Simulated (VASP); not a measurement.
# MoRh (P-6m2) in VASP: density of states with PBEsol

Aim: the density of states of MoRh with PBEsol.

All numbers are computed with VASP 6.6.1; they aren't measurements. Logs are shortened: lines on timing, memory, paths and dates and some standing lists are left out, and cuts for length are marked.

### 1 Starting point

It takes space group P-6m2 (No. 187, hexagonal). Conventional cell: a = 2.795 Å, b = 2.795 Å, c = 4.437 Å, α = 90.00°, β = 90.00°, γ = 120.00°. Mo (site symmetry -6m2) is surrounded by 6 Rh at 2.74 Å and 6 Mo at 2.80 Å. Around Rh (site symmetry -6m2) lie 6 Mo at 2.74 Å and 6 Rh at 2.80 Å.

The cell comes from a database or a generator and needn't be the stable form of this composition.

### 2 Density of states, PBEsol

Input file POSCAR:

```
MoRh
1.0
    2.7954327600      0.0000000000      0.0000000000
   -1.3977163800      2.4209157800      0.0000000000
    0.0000000000      0.0000000000      4.4373670000
Mo Rh
1 1
Direct
    0.0000000000      0.0000000000      0.5000000000
    0.3333333311      0.6666666694      0.0000000000
```

Input file INCAR.step1:

```
SYSTEM = MoRh
PREC     = Accurate       ! precision mode
ENCUT    = 520            ! plane-wave cutoff, eV
EDIFF    = 1E-6           ! SCF threshold, eV
ISMEAR   = 0              ! smearing method
SIGMA    = 0.15           ! smearing width, eV
LREAL    = .False.        ! projectors in reciprocal space
LASPH    = .True.         ! aspherical terms in the spheres
NELM     = 80             ! most SCF steps
ALGO     = Normal         ! electronic algorithm
ISIF     = 2              ! what is computed and relaxed
LWAVE    = .False.        ! write WAVECAR
LCHARG   = .True.         ! write CHGCAR
LMAXMIX  = 4              ! l up to which the mixer works
GGA      = PS             ! functional
NBANDS   = 22             ! bands
```

Input file KPOINTS.step1:

```
regular mesh
0
Gamma
  12 12 7
  0 0 0
```

Input file INCAR.step2:

```
SYSTEM = MoRh
PREC     = Accurate       ! precision mode
ENCUT    = 520            ! plane-wave cutoff, eV
EDIFF    = 1E-6           ! SCF threshold, eV
ISMEAR   = -5             ! smearing method
SIGMA    = 0.15           ! smearing width, eV
LREAL    = .False.        ! projectors in reciprocal space
LASPH    = .True.         ! aspherical terms in the spheres
NELM     = 80             ! most SCF steps
ALGO     = Normal         ! electronic algorithm
ISIF     = 2              ! what is computed and relaxed
LWAVE    = .False.        ! write WAVECAR
LCHARG   = .False.        ! write CHGCAR
LMAXMIX  = 4              ! l up to which the mixer works
GGA      = PS             ! functional
LORBIT   = 11             ! projections on sites
NBANDS   = 22             ! bands
NEDOS    = 1001           ! points of the DOS
ICHARG   = 11             ! starting density
```

Input file KPOINTS.step2:

```
regular mesh
0
Gamma
  18 18 11
  0 0 0
```

Potentials or basis: VASP PAW PBE potentials, release 64 (Mo_sv, Rh_pv).

The run is started by

```bash
> cat potpaw_PBE.64/Mo_sv/POTCAR potpaw_PBE.64/Rh_pv/POTCAR > POTCAR
> cp INCAR.step1 INCAR
> cp KPOINTS.step1 KPOINTS
> mpirun -np 1 vasp_std > vasp.out
> cp INCAR.step2 INCAR
> cp KPOINTS.step2 KPOINTS
> mpirun -np 1 vasp_std > vasp.out
```

OUTCAR:

```text
SYSTEM = MoRh
   PREC = Accurate
   ENCUT = 520
   EDIFF = 1E-6
   ISMEAR = -5
   LREAL = .False.
   LASPH = .True.
   NELM = 80
   ISIF = 2
   GGA = PS
   LORBIT = 11
   ICHARG = 11

 ion  position               nearest neighbor table
   1  0.000  0.000  0.500-   2 2.74   2 2.74   2 2.74   2 2.74   2 2.74   2 2.74
   2  0.333  0.667  0.000-   1 2.74   1 2.74   1 2.74   1 2.74   1 2.74   1 2.74

  LATTYP: Found a hexagonal cell.
 ALAT       =     2.7954327600
 C/A-ratio  =     1.5873631673

  Lattice vectors:

 A1 = (   2.7954327600,   0.0000000000,   0.0000000000)
 A2 = (  -1.3977163800,   2.4209157800,   0.0000000000)
 A3 = (   0.0000000000,   0.0000000000,   4.4373670000)

Analysis of symmetry for initial positions (statically):
=====================================================================
 Subroutine PRICEL returns:
 Original cell was already a primitive cell.

 Routine SETGRP: Setting up the symmetry group for a
 hexagonal supercell.

 Subroutine GETGRP returns: Found 12 space group operations
 (whereof 12 operations were pure point group operations)
 out of a pool of 24 trial point group operations.

The static configuration has the point symmetry D_3h.

Analysis of symmetry for dynamics (positions and initial velocities):
=====================================================================
 Subroutine PRICEL returns:
 Original cell was already a primitive cell.

 Routine SETGRP: Setting up the symmetry group for a
 hexagonal supercell.

 Subroutine GETGRP returns: Found 12 space group operations
 (whereof 12 operations were pure point group operations)
 out of a pool of 24 trial point group operations.

The dynamic configuration has the point symmetry D_3h.

 Subroutine INISYM returns: Found 12 space group operations
 (whereof 12 operations are pure point group operations),
 and found     1 'primitive' translations

----------------------------------------------------------------------------------------

                                     Primitive cell

  volume of cell :      30.0299

  direct lattice vectors                    reciprocal lattice vectors
     2.795432760  0.000000000  0.000000000     0.357726365  0.206533414  0.000000000
    -1.397716380  2.420915780  0.000000000     0.000000000  0.413066827  0.000000000
     0.000000000  0.000000000  4.437367000     0.000000000  0.000000000  0.225358867

  length of vectors
     2.795432760  2.795432756  4.437367000     0.413066827  0.413066827  0.225358867

  position of ions in fractional coordinates (direct lattice)
     0.000000000  0.000000000  0.500000000
     0.333333331  0.666666669  0.000000000

  ion indices of the primitive-cell ions
   primitive index   ion index
                 1           1
                 2           2

----------------------------------------------------------------------------------------

 KPOINTS: regular mesh

Automatic generation of k-mesh.
 Grid dimensions read from file:
 generate k-points for:   18   18   11

 Generating k-lattice:

  Cartesian coordinates                     Fractional coordinates (reciprocal lattice)
     0.019873687  0.011474079  0.000000000     0.055555556 -0.000000000  0.000000000
     0.000000000  0.022948157  0.000000000     0.000000000  0.055555556  0.000000000
     0.000000000  0.000000000  0.020487170     0.000000000  0.000000000  0.090909091

  Length of vectors
     0.022948157  0.022948157  0.020487170

  Shift w.r.t. Gamma in fractional coordinates (k-lattice)
     0.000000000  0.000000000  0.000000000

 TETIRR: Found   3464 inequivalent tetrahedra from    21384

 Subroutine IBZKPT returns following result:
 ===========================================

 Found    222 irreducible k-points:

 Following reciprocal coordinates:
            Coordinates               Weight
  0.000000  0.000000  0.000000      1.000000
  0.055556  0.000000  0.000000      6.000000
  0.111111  0.000000  0.000000      6.000000
  0.166667  0.000000  0.000000      6.000000
  0.222222 -0.000000  0.000000      6.000000
  0.277778  0.000000  0.000000      6.000000
[... 16 lines left out ...]
  0.333333  0.111111  0.000000     12.000000
  0.388889  0.111111  0.000000     12.000000
 [... further k-points ...]
   k-points           NKPTS =    222   k-points in BZ     NKDIM =    222   number of bands    NBANDS=     22
   number of dos      NEDOS =   1001   number of ions     NIONS =      2
   total plane-waves  NPLWV =  20736
   dimension x,y,z NGX =    24 NGY =   24 NGZ =   36
   dimension x,y,z NGXF=    48 NGYF=   48 NGZF=   72
   ions per type =               1   1
   NGX,Y,Z   is equivalent  to a cutoff of  14.27, 14.27, 13.49 a.u.
   NGXF,Y,Z  is equivalent  to a cutoff of  28.55, 28.55, 26.97 a.u.
 SYSTEM =  MoRh
   PREC   = accura    normal or accurate (medium, high low for compatibility)
   ISTART =      0    job   : 0-new  1-cont  2-samecut
   ICHARG =     11    charge: 1-file 2-atom 10-const
   ISPIN  =      1    spin polarized calculation?
   LNONCOLLINEAR =      F non collinear calculations
   LSORBIT =      F    spin-orbit coupling
   LASPH  =      T    aspherical Exc in radial PAW
   ENCUT  =  520.0 eV  38.22 Ry    6.18 a.u.   5.20  5.20  8.25*2*pi/ulx,y,z
   NELM   =     80;   NELMIN=  2; NELMDL=  0     # of ELM steps
   EDIFF  = 0.1E-05   stopping-criterion for ELM
   LREAL  =      F    real-space projection
   EDIFFG = 0.1E-04   stopping-criterion for IOM
   NSW    =      0    number of steps for IOM
   IBRION =     -1    ionic relax: 0-MD 1-quasi-New 2-CG
   NFREE  =      0    steps in history (QN), initial steepest desc. (CG)
   ISIF   =      2    stress and relaxation
   ISYM   =      2    0-nonsym 1-usesym 2-fastsym
   POTIM  = 0.5000    time-step for ionic-motion
   TEBEG  =    0.0;   TEEND  =   0.0 temperature during run
   PSTRESS=    0.0 pullay stress
   NELECT =      29.0000    total number of electrons
   NUPDOWN=      -1.0000    fix difference up-down
   EMIN   =  10.00;   EMAX   =-10.00  energy-range for DOS
   EFERMI =   0.00;   METHOD = LEGACY
   ISMEAR =    -5;   SIGMA  =   0.15  broadening in eV -4-tet -1-fermi 0-gaus
   EFERMI_NEDOS =   21; number of points for ismear=-14 and -15
   IALGO  =     38    algorithm
   IMIX   =      4    mixing-type and parameters
     AMIX     =   0.40;   BMIX     =  1.00
     AMIX_MAG =   1.60;   BMIX_MAG =  1.00
  volume/ion in A,a.u.               =      15.01       101.33
  Fermi-wavevector in a.u.,A,eV,Ry     =   1.618165  3.057888 35.626283  2.618458
  Thomas-Fermi vector in A             =   2.712472
   LORBIT       =     11    0 simple, 1 ext, 2 COOP (PROOUT), +10 PAW based schemes
   GGA     = PS    functional components
   LHFCALC =     F    Hartree Fock is set to
   AEXX    =    0.0000 exact exchange contribution
   IVDW    =     0    specifies the selected vdW correction
   LEPSILON=     F    determine dielectric tensor
   LRPA    =     F    only Hartree local field effects (RPA)
 non-spin polarized calculation
 Fermi weights with tetrahedron method with Bloechl corrections
  energy-cutoff  :      520.00
  volume of cell :       30.03
 maximum number of plane-waves:       825
 NGX is ok and might be reduce to    24

 number of electron      29.0000000 magnetization

 Free energy of the ion-electron system (eV)
  ---------------------------------------------------
  ext. energy  EPLUGINS =         0.00000000
  ---------------------------------------------------
  free energy    TOTEN  =       -20.08807709 eV

  energy without entropy =      -20.08807709  energy(sigma->0) =      -20.08807709

 E-fermi :  11.6109     XC(G=0): -13.7117

 val. band max:       11.6958551058   @ k =   0.3333   0.1667   0.3636
 cond. band min:      11.5462442153   @ k =   0.3889  -0.0000   0.1818
 fundamental gap:     -0.1496108904
 Fermi energy:        11.6109425369

 k-point     1 :       0.0000    0.0000    0.0000
  band No.  band energies     occupation
      1     -49.2511      2.00000
      2     -35.0083      2.00000
      3     -34.6813      2.00000
      4     -34.6813      2.00000
      5     -23.4069      2.00000
      6     -22.7079      2.00000
[... 14 lines left out ...]
     21      25.5593      0.00000
     22      28.2450      0.00000

 k-point     2 :       0.0556    0.0000    0.0000
  band No.  band energies     occupation
      1     -49.2460      2.00000
      2     -35.0064      2.00000
      3     -34.6929      2.00000
      4     -34.6841      2.00000
      5     -23.4028      2.00000
      6     -22.7433      2.00000
[... 14 lines left out ...]
     21      25.7858      0.00000
     22      28.3777      0.00000

 k-point     3 :       0.1111    0.0000    0.0000
  band No.  band energies     occupation
      1     -49.2313      2.00000
      2     -35.0010      2.00000
      3     -34.7261      2.00000
      4     -34.6922      2.00000
      5     -23.3908      2.00000
      6     -22.8445      2.00000
[... 14 lines left out ...]
     21      26.3820      0.00000
     22      28.7192      0.00000
[... 476 lines left out ...]
 k-point    23 :       0.3333    0.1111    0.0000
  band No.  band energies     occupation
      1     -49.0937      2.00000
      2     -35.0062      2.00000
      3     -34.9507      2.00000
      4     -34.7883      2.00000
      5     -23.6687      2.00000
      6     -23.2781      2.00000
[... 14 lines left out ...]
     21      22.2916      0.00000
     22      23.7117      0.00000

 k-point    24 :       0.3889    0.1111    0.0000
  band No.  band energies     occupation
      1     -49.0795      2.00000
      2     -35.0339      2.00000
      3     -34.9456      2.00000
      4     -34.7984      2.00000
      5     -23.7482      2.00000
      6     -23.2664      2.00000
[... 14 lines left out ...]
     21      23.0031      0.00000
     22      23.0320      0.00000

 [... further k-points ...]

------------------------ aborting loop because EDIFF is reached ----------------------------------------

  FORCE on cell =-STRESS in cart. coord.  units (eV):
  Direction    XX          YY          ZZ          XY          YZ          ZX
  --------------------------------------------------------------------------------------
  -------------------------------------------------------------------------------------
  Total       -2.3957325     -2.3957325     -1.7681043      0.0000000      0.0000000      0.0000000
  in kB     -127.8188252   -127.8188247    -94.3331576      0.0000000      0.0000000      0.0000000
  external PRESSURE =    -116.6569358 kB  Pullay stress =       0.0000000 kB

 VOLUME and BASIS-vectors are now :
 -----------------------------------------------------------------------------
  energy-cutoff  :      520.00
  volume of cell :       30.03
      direct lattice vectors                 reciprocal lattice vectors
     2.795432760  0.000000000  0.000000000     0.357726365  0.206533414  0.000000000
    -1.397716380  2.420915780  0.000000000     0.000000000  0.413066827  0.000000000
     0.000000000  0.000000000  4.437367000     0.000000000  0.000000000  0.225358867

 POSITION                                       TOTAL-FORCE (eV/Angst)
 -----------------------------------------------------------------------------------
      0.00000      0.00000      2.21868        -0.000000     -0.000000      0.000000
     -0.00000      1.61394      0.00000         0.000000      0.000000      0.000000
 -----------------------------------------------------------------------------------
    total drift:                                0.002982     -0.001721      0.000000

  FREE ENERGIE OF THE ION-ELECTRON SYSTEM (eV)
  ---------------------------------------------------
  free  energy   TOTEN  =       -20.0880770877 eV

  energy  without entropy=      -20.0880770877  energy(sigma->0) =      -20.08807709

 total charge

# of ion       s       p       d       tot
------------------------------------------
    1        2.374   6.179   3.870  12.423
    2        0.411   6.305   7.084  13.800
--------------------------------------------------
tot          2.786  12.483  10.954  26.223
```

Run time: 57 s. Hardware: 1 thread of Intel Xeon Platinum 8488C (Sapphire Rapids), shared host; peak memory 0.25 GiB.

Results:

```
Valence electrons inside the program's atomic spheres : Mo 12.42; Rh 13.80
```

Levels at points of the mesh, in eV from the Fermi level:
| k point | band 13 | band 14 | band 15 | band 16 | band 17 | band 18 |
| --- | --- | --- | --- | --- | --- | --- |
| (0.00, 0.00, 0.00) | -1.39 | -1.39 | -0.50 | -0.50 | 1.34 | 2.48 |
| (0.50, 0.00, 0.00) | -1.48 | -0.79 | 0.39 | 2.77 | 3.84 | 4.18 |

States per cell in windows of 1 eV (zero at the Fermi level; states under -8 eV left out):
| from (eV) | total | Rh2_d | Mo1_d | Rh2_p | Rh2_s | Mo1_p | Mo1_s |
| --- | --- | --- | --- | --- | --- | --- | --- |
| -8.0 | 0.02 | 0.00 | 0.00 | 0.00 | 0.01 | 0.00 | 0.00 |
| -7.0 | 0.14 | 0.00 | 0.00 | 0.00 | 0.04 | 0.00 | 0.03 |
| -6.0 | 1.16 | 0.38 | 0.19 | 0.02 | 0.14 | 0.01 | 0.09 |
| -5.0 | 3.02 | 1.40 | 0.64 | 0.05 | 0.11 | 0.04 | 0.14 |
| -4.0 | 2.75 | 1.43 | 0.60 | 0.07 | 0.06 | 0.05 | 0.04 |
| -3.0 | 3.14 | 1.82 | 0.67 | 0.06 | 0.03 | 0.06 | 0.03 |
| -2.0 | 3.22 | 1.55 | 1.07 | 0.09 | 0.02 | 0.05 | 0.03 |
| -1.0 | 2.04 | 0.71 | 0.86 | 0.07 | 0.01 | 0.06 | 0.03 |
| 0.0 | 1.83 | 0.68 | 0.81 | 0.05 | 0.01 | 0.04 | 0.02 |
| 1.0 | 1.79 | 0.54 | 0.99 | 0.03 | 0.02 | 0.03 | 0.01 |
| 2.0 | 2.42 | 0.55 | 1.58 | 0.03 | 0.02 | 0.03 | 0.02 |
| 3.0 | 0.76 | 0.10 | 0.48 | 0.03 | 0.02 | 0.03 | 0.01 |
| 4.0 | 0.69 | 0.08 | 0.38 | 0.05 | 0.02 | 0.03 | 0.01 |
| 5.0 | 0.56 | 0.08 | 0.21 | 0.06 | 0.02 | 0.04 | 0.02 |
| 6.0 | 0.49 | 0.06 | 0.15 | 0.07 | 0.02 | 0.05 | 0.02 |
| 7.0 | 0.44 | 0.05 | 0.12 | 0.06 | 0.03 | 0.04 | 0.02 |

Caveat: the PAW data sets were made with another functional, which shifts forces and pressure a little; tetrahedron occupations give inexact forces and stress in metals.
